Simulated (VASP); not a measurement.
# W3N in VASP: single point with PBE

Aim: the single point of W3N with PBE.

Program: VASP 6.6.1. These are calculated values, not measurements. Logs are shortened: lines on timing, memory, paths and dates and some standing lists are left out, and cuts for length are marked.

## (1) The cell of the first run

The cell holds a slab with vacuum, 4 atoms: a = 2.855 Å, b = 2.855 Å, c = 19.445 Å, α = 90.00°, β = 90.00°, γ = 90.00°.

## (2) Single point, PBE

Input file INCAR:

```
ALGO = Normal
DIPOL = 0.5 0.5 0.338
EDIFF = 1E-6
ENCUT = 520
GGA = PE
GGA_COMPAT = False
IDIPOL = 3
ISIF = 2
ISMEAR = 0
ISYM = 0
LASPH = True
LCHARG = False
LDIPOL = True
LREAL = False
LWAVE = False
NBANDS = 32
NELM = 120
NELMDL = -8
PREC = Accurate
SIGMA = 0.1
```

Input file KPOINTS:

```
k-points
0
Gamma
  9 9 1
```

Input file POSCAR:

```
W3N
1.0
    2.8547213223      0.0000000000      0.0000000000
    0.0000000000      2.8547213223      0.0000000000
    0.0000000000      0.0000000000     19.4446427381
W N
3 1
Direct
    0.5000000000      0.5000000000      0.2057121879
    0.0000000000      0.0000000000      0.3071172995
    0.5000000000      0.5000000000      0.4085774599
    1.0000000000      1.0000000000      0.4299185262
```

Potentials or basis: VASP PAW PBE potentials, release 64 (W_sv, N).

Started as:

```sh
$ cat potpaw_PBE.64/W_sv/POTCAR potpaw_PBE.64/N/POTCAR > POTCAR
$ mpirun -np 1 vasp_std > vasp.out
```

OUTCAR:

```text
EDIFF = 1E-6
   ENCUT = 520
   GGA = PE
   ISIF = 2
   ISMEAR = 0
   ISYM = 0
   LASPH = True
   LREAL = False
   NELM = 120
   NELMDL = -8
   PREC = Accurate

 ion  position               nearest neighbor table
   1  0.500  0.500  0.206-   2 2.82   2 2.82   2 2.82   2 2.82
   2  0.000  0.000  0.307-   4 2.39   1 2.82   1 2.82   1 2.82   1 2.82   3 2.82   3 2.82   3 2.82
                             3 2.82
   3  0.500  0.500  0.409-   4 2.06   4 2.06   4 2.06   4 2.06   2 2.82   2 2.82   2 2.82   2 2.82

   4  0.000  0.000  0.430-   3 2.06   3 2.06   3 2.06   3 2.06   2 2.39

IMPORTANT INFORMATION: All symmetrisations will be switched off!
NOSYMM: (Re-)initialisation of all symmetry stuff for point group C_1.

----------------------------------------------------------------------------------------

                                     Primitive cell

  volume of cell :     158.4628

  direct lattice vectors                    reciprocal lattice vectors
     2.854721322  0.000000000  0.000000000     0.350296890  0.000000000  0.000000000
     0.000000000  2.854721322  0.000000000     0.000000000  0.350296890  0.000000000
     0.000000000  0.000000000 19.444642738     0.000000000  0.000000000  0.051428047

  length of vectors
     2.854721322  2.854721322 19.444642738     0.350296890  0.350296890  0.051428047

  position of ions in fractional coordinates (direct lattice)
     0.500000000  0.500000000  0.205712188
     0.000000000  0.000000000  0.307117299
     0.500000000  0.500000000  0.408577460
     0.000000000  0.000000000  0.429918526

  ion indices of the primitive-cell ions
   primitive index   ion index
                 1           1
                 2           2
                 3           3
                 4           4

----------------------------------------------------------------------------------------

 KPOINTS: k-points

Automatic generation of k-mesh.
 Grid dimensions read from file:
 generate k-points for:    9    9    1

 Generating k-lattice:

  Cartesian coordinates                     Fractional coordinates (reciprocal lattice)
     0.038921877  0.000000000  0.000000000     0.111111111  0.000000000  0.000000000
     0.000000000  0.038921877  0.000000000     0.000000000  0.111111111  0.000000000
     0.000000000  0.000000000  0.051428047     0.000000000  0.000000000  1.000000000

  Length of vectors
     0.038921877  0.038921877  0.051428047

  Shift w.r.t. Gamma in fractional coordinates (k-lattice)
     0.000000000  0.000000000  0.000000000

 Subroutine IBZKPT returns following result:
 ===========================================

 Found     41 irreducible k-points:

 Following reciprocal coordinates:
            Coordinates               Weight
  0.000000  0.000000  0.000000      1.000000
  0.111111  0.000000  0.000000      2.000000
  0.000000  0.111111  0.000000      2.000000
  0.222222  0.000000  0.000000      2.000000
  0.000000  0.222222  0.000000      2.000000
  0.333333  0.000000  0.000000      2.000000
[... 16 lines left out ...]
  0.111111  0.444444  0.000000      2.000000
  0.222222  0.222222  0.000000      2.000000
 [... further k-points ...]
   k-points           NKPTS =     41   k-points in BZ     NKDIM =     41   number of bands    NBANDS=     32
   number of dos      NEDOS =    301   number of ions     NIONS =      4
   total plane-waves  NPLWV =  86400
   dimension x,y,z NGX =    24 NGY =   24 NGZ =  150
   dimension x,y,z NGXF=    48 NGYF=   48 NGZF=  300
   ions per type =               3   1
   NGX,Y,Z   is equivalent  to a cutoff of  13.98, 13.98, 12.82 a.u.
   NGXF,Y,Z  is equivalent  to a cutoff of  27.95, 27.95, 25.65 a.u.
 SYSTEM =  unknown system
   PREC   = accura    normal or accurate (medium, high low for compatibility)
   ISTART =      0    job   : 0-new  1-cont  2-samecut
   ICHARG =      2    charge: 1-file 2-atom 10-const
   ISPIN  =      1    spin polarized calculation?
   LNONCOLLINEAR =      F non collinear calculations
   LSORBIT =      F    spin-orbit coupling
   LASPH  =      T    aspherical Exc in radial PAW
   ENCUT  =  520.0 eV  38.22 Ry    6.18 a.u.   5.31  5.31 36.15*2*pi/ulx,y,z
   NELM   =    120;   NELMIN=  2; NELMDL= -8     # of ELM steps
   EDIFF  = 0.1E-05   stopping-criterion for ELM
   LREAL  =      F    real-space projection
   EDIFFG = 0.1E-04   stopping-criterion for IOM
   NSW    =      0    number of steps for IOM
   IBRION =     -1    ionic relax: 0-MD 1-quasi-New 2-CG
   NFREE  =      0    steps in history (QN), initial steepest desc. (CG)
   ISIF   =      2    stress and relaxation
   ISYM   =      0    0-nonsym 1-usesym 2-fastsym
   POTIM  = 0.5000    time-step for ionic-motion
   TEBEG  =    0.0;   TEEND  =   0.0 temperature during run
   PSTRESS=    0.0 pullay stress
   NELECT =      47.0000    total number of electrons
   NUPDOWN=      -1.0000    fix difference up-down
   EMIN   =  10.00;   EMAX   =-10.00  energy-range for DOS
   EFERMI =   0.00;   METHOD = LEGACY
   ISMEAR =     0;   SIGMA  =   0.10  broadening in eV -4-tet -1-fermi 0-gaus
   EFERMI_NEDOS =   21; number of points for ismear=-14 and -15
   IALGO  =     38    algorithm
   IMIX   =      4    mixing-type and parameters
     AMIX     =   0.40;   BMIX     =  1.00
     AMIX_MAG =   1.60;   BMIX_MAG =  1.00
  volume/ion in A,a.u.               =      39.62       267.34
  Fermi-wavevector in a.u.,A,eV,Ry     =   1.091771  2.063148 16.217661  1.191964
  Thomas-Fermi vector in A             =   2.228023
   LORBIT       =      0    0 simple, 1 ext, 2 COOP (PROOUT), +10 PAW based schemes
   GGA     = PE    functional components
   LHFCALC =     F    Hartree Fock is set to
   AEXX    =    0.0000 exact exchange contribution
   IVDW    =     0    specifies the selected vdW correction
   LEPSILON=     F    determine dielectric tensor
   LRPA    =     F    only Hartree local field effects (RPA)
 non-spin polarized calculation
 Gauss-broadening in eV      SIGMA  =   0.10
  energy-cutoff  :      520.00
  volume of cell :      158.46
 maximum number of plane-waves:      4297
 NGX is ok and might be reduce to    24
   NGX = 11   NGY = 11   NGZ = 73

 dipolmoment           0.000000      0.000000      0.001339 electrons x Angstroem

 number of electron      46.9999995 magnetization

 dipolmoment           0.000000      0.000000     -0.039824 electrons x Angstroem

 Free energy of the ion-electron system (eV)
  ---------------------------------------------------
  ext. energy  EPLUGINS =         0.00000000
  ---------------------------------------------------
  free energy    TOTEN  =       -44.69473220 eV

  energy without entropy =      -44.66809790  energy(sigma->0) =      -44.68141505

 E-fermi :   1.0751     XC(G=0):  -5.5279

 val. band max:        1.0691598676   @ k =   0.2222   0.4444   0.0000
 cond. band min:       1.1000902015   @ k =  -0.4444   0.1111   0.0000
 fundamental gap:      0.0309303339
 Fermi energy:         1.0750502142

 k-point     1 :       0.0000    0.0000    0.0000
  band No.  band energies     occupation
      1     -73.7772      2.00000
      2     -72.8202      2.00000
      3     -72.7386      2.00000
      4     -37.9794      2.00000
      5     -37.9161      2.00000
      6     -37.9161      2.00000
[... 24 lines left out ...]
     31       4.2227      0.00000
     32       5.3350      0.00000

 k-point     2 :       0.1111    0.0000    0.0000
  band No.  band energies     occupation
      1     -73.7723      2.00000
      2     -72.8139      2.00000
      3     -72.7370      2.00000
      4     -38.0249      2.00000
      5     -37.9574      2.00000
      6     -37.9042      2.00000
[... 24 lines left out ...]
     31       4.4367      0.00000
     32       5.0450      0.00000

 k-point     3 :       0.0000    0.1111    0.0000
  band No.  band energies     occupation
      1     -73.7723      2.00000
      2     -72.8139      2.00000
      3     -72.7370      2.00000
      4     -38.0249      2.00000
      5     -37.9574      2.00000
      6     -37.9042      2.00000
[... 24 lines left out ...]
     31       4.4367      0.00000
     32       5.0450      0.00000

 k-point     4 :       0.2222    0.0000    0.0000
  band No.  band energies     occupation
      1     -73.7602      2.00000
      2     -72.7971      2.00000
      3     -72.7337      2.00000
      4     -38.2627      2.00000
      5     -37.9286      2.00000
      6     -37.8737      2.00000
[... 24 lines left out ...]
     31       4.9524      0.00000
     32       5.2716      0.00000

 k-point     5 :       0.0000    0.2222    0.0000
  band No.  band energies     occupation
      1     -73.7602      2.00000
      2     -72.7971      2.00000
      3     -72.7337      2.00000
      4     -38.2627      2.00000
      5     -37.9286      2.00000
      6     -37.8737      2.00000
[... 584 lines left out ...]
     31       5.5562      0.00000
     32       6.2128      0.00000

 k-point    22 :      -0.4444    0.1111    0.0000
  band No.  band energies     occupation
      1     -73.7327      2.00000
      2     -72.7525      2.00000
      3     -72.7323      2.00000
      4     -38.6588      2.00000
      5     -37.9202      2.00000
      6     -37.8761      2.00000
[... 24 lines left out ...]
     31       5.5562      0.00000
     32       6.2128      0.00000

 k-point    23 :       0.1111    0.4444    0.0000
  band No.  band energies     occupation
      1     -73.7327      2.00000
      2     -72.7525      2.00000
      3     -72.7323      2.00000
      4     -38.6588      2.00000
      5     -37.9202      2.00000
      6     -37.8761      2.00000
[... 24 lines left out ...]
     31       5.5562      0.00000
     32       6.2128      0.00000

 k-point    24 :       0.2222    0.2222    0.0000
  band No.  band energies     occupation
      1     -73.7436      2.00000
      2     -72.7761      2.00000
      3     -72.7264      2.00000
      4     -38.2323      2.00000
      5     -38.1745      2.00000
      6     -37.8773      2.00000
[... 24 lines left out ...]
     31       5.0141      0.00000
     32       5.4505      0.00000

 [... further k-points ...]

------------------------ aborting loop because EDIFF is reached ----------------------------------------

 vacuum level on the upper side and lower side of the slab       (xc-potential included)        -0.560         0.252

  FORCE on cell =-STRESS in cart. coord.  units (eV):
  Direction    XX          YY          ZZ          XY          YZ          ZX
  --------------------------------------------------------------------------------------
  -------------------------------------------------------------------------------------
  Total        0.2665578      0.2665572      0.8072729     -0.0000001     -0.0000001      0.0000000
  in kB        2.6950976      2.6950923      8.1621305     -0.0000006     -0.0000007      0.0000000
  external PRESSURE =       4.5174402 kB  Pullay stress =       0.0000000 kB

 VOLUME and BASIS-vectors are now :
 -----------------------------------------------------------------------------
  energy-cutoff  :      520.00
  volume of cell :      158.46
      direct lattice vectors                 reciprocal lattice vectors
     2.854721322  0.000000000  0.000000000     0.350296890  0.000000000  0.000000000
     0.000000000  2.854721322  0.000000000     0.000000000  0.350296890  0.000000000
     0.000000000  0.000000000 19.444642738     0.000000000  0.000000000  0.051428047

 POSITION                                       TOTAL-FORCE (eV/Angst)
 -----------------------------------------------------------------------------------
      1.42736      1.42736      4.00000         0.000000     -0.000000     -0.164821
      0.00000      0.00000      5.97179         0.000000      0.000000     -0.088914
      1.42736      1.42736      7.94464        -0.000000     -0.000000      0.184973
      0.00000      0.00000      8.35961         0.000000      0.000000      0.068763
 -----------------------------------------------------------------------------------
    total drift:                               -0.000000     -0.000000     -0.000162

  FREE ENERGIE OF THE ION-ELECTRON SYSTEM (eV)
  ---------------------------------------------------
  free  energy   TOTEN  =       -44.6947321995 eV

  energy  without entropy=      -44.6680979012  energy(sigma->0) =      -44.68141505

 vacuum level on the upper side and lower side of the slab         4.730         5.571
```

It took 11 min on 1 thread of Intel Xeon 8259CL, shared host; peak memory 0.38 GiB.

What came out:

```
Free energy   : -44.6947 eV
Largest force : 0.185 eV/Å
```

Forces on the atoms (eV/Å):
```
W    0.000  0.000 -0.165
W    0.000  0.000 -0.089
W    0.000  0.000  0.185
N    0.000  0.000  0.069
```

Levels at points of the mesh, in eV from the Fermi level:
```tsv
k point	band 20	band 21	band 22	band 23	band 24	band 25	band 26	band 27	band 28	band 29
(0.00, 0.00, 0.00)	-3.56	-1.58	-1.14	-0.62	-0.62	0.23	1.09	1.56	1.56	1.56
```

Caveat: spin-orbit coupling is left out, which moves the levels of the heavy elements.
